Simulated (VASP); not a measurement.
Data:

```yaml
crystal:
  lattice:
    - [0.00000, 2.18867, 2.18867]
    - [2.18867, 0.00000, 2.18867]
    - [2.18867, 2.18867, 0.00000]
  atoms:
    - { symbol: Nb, position: [0.00000, 0.00000, 0.00000] }
    - { symbol: N, position: [0.50000, 0.50000, 0.50000] }
```

Method: PBEsol GGA, VASP's PBE PAW potentials (set 64) (plane waves; VASP). Numerical set-up: 650 eV cut-off, 13×13×13 Γ-centred mesh, first-order Methfessel-Paxton smearing of 0.10 eV, potentials Nb_sv N.

Finite-difference elastic constants of metals are sensitive to mesh and smearing; shear constants can be off by tens of GPa.

Question: Give the elastic stiffness tensor with the ions relaxed (GPa, in the frame of the cell).

Answer: 
```
      xx    yy    zz   yz   xz   xy
--  ----  ----  ----  ---  ---  ---
xx   813  97.5  97.5  0.0  0.0  0.0
yy  97.5   813  97.5  0.0  0.0  0.0
zz  97.5  97.5   813  0.0  0.0  0.0
yz   0.0   0.0   0.0  100  0.0  0.0
xz   0.0   0.0   0.0  0.0  100  0.0
xy   0.0   0.0   0.0  0.0  0.0  100
```

Question: Predict the Hill bulk modulus, Hill shear modulus, Young's modulus, Poisson's ratio.

Answer: 
```
Quantity                Value
------------------  ---------
Hill bulk modulus   3360 kbar
Hill shear modulus    172 GPa
Young's modulus       441 GPa
Poisson's ratio         0.281
```

Measured: C11 608 GPa (computed value off by +33.6 %), C12 134 GPa (computed value off by -27.2 %), C44 117 GPa (computed value off by -14.3 %), as given by Zhigang Wu et al., Physical Review B (2005), arXiv:cond-mat/0412374. The calculation is for a static lattice, while the measured C11, C12, C44 hold thermal and zero-point effects, which are part of the difference.

The compound is NbN in the rock salt structure, the cubic δ form, which competes with hexagonal ones. It was relaxed first. VASP warned that the highest band is occupied, so more bands are needed.
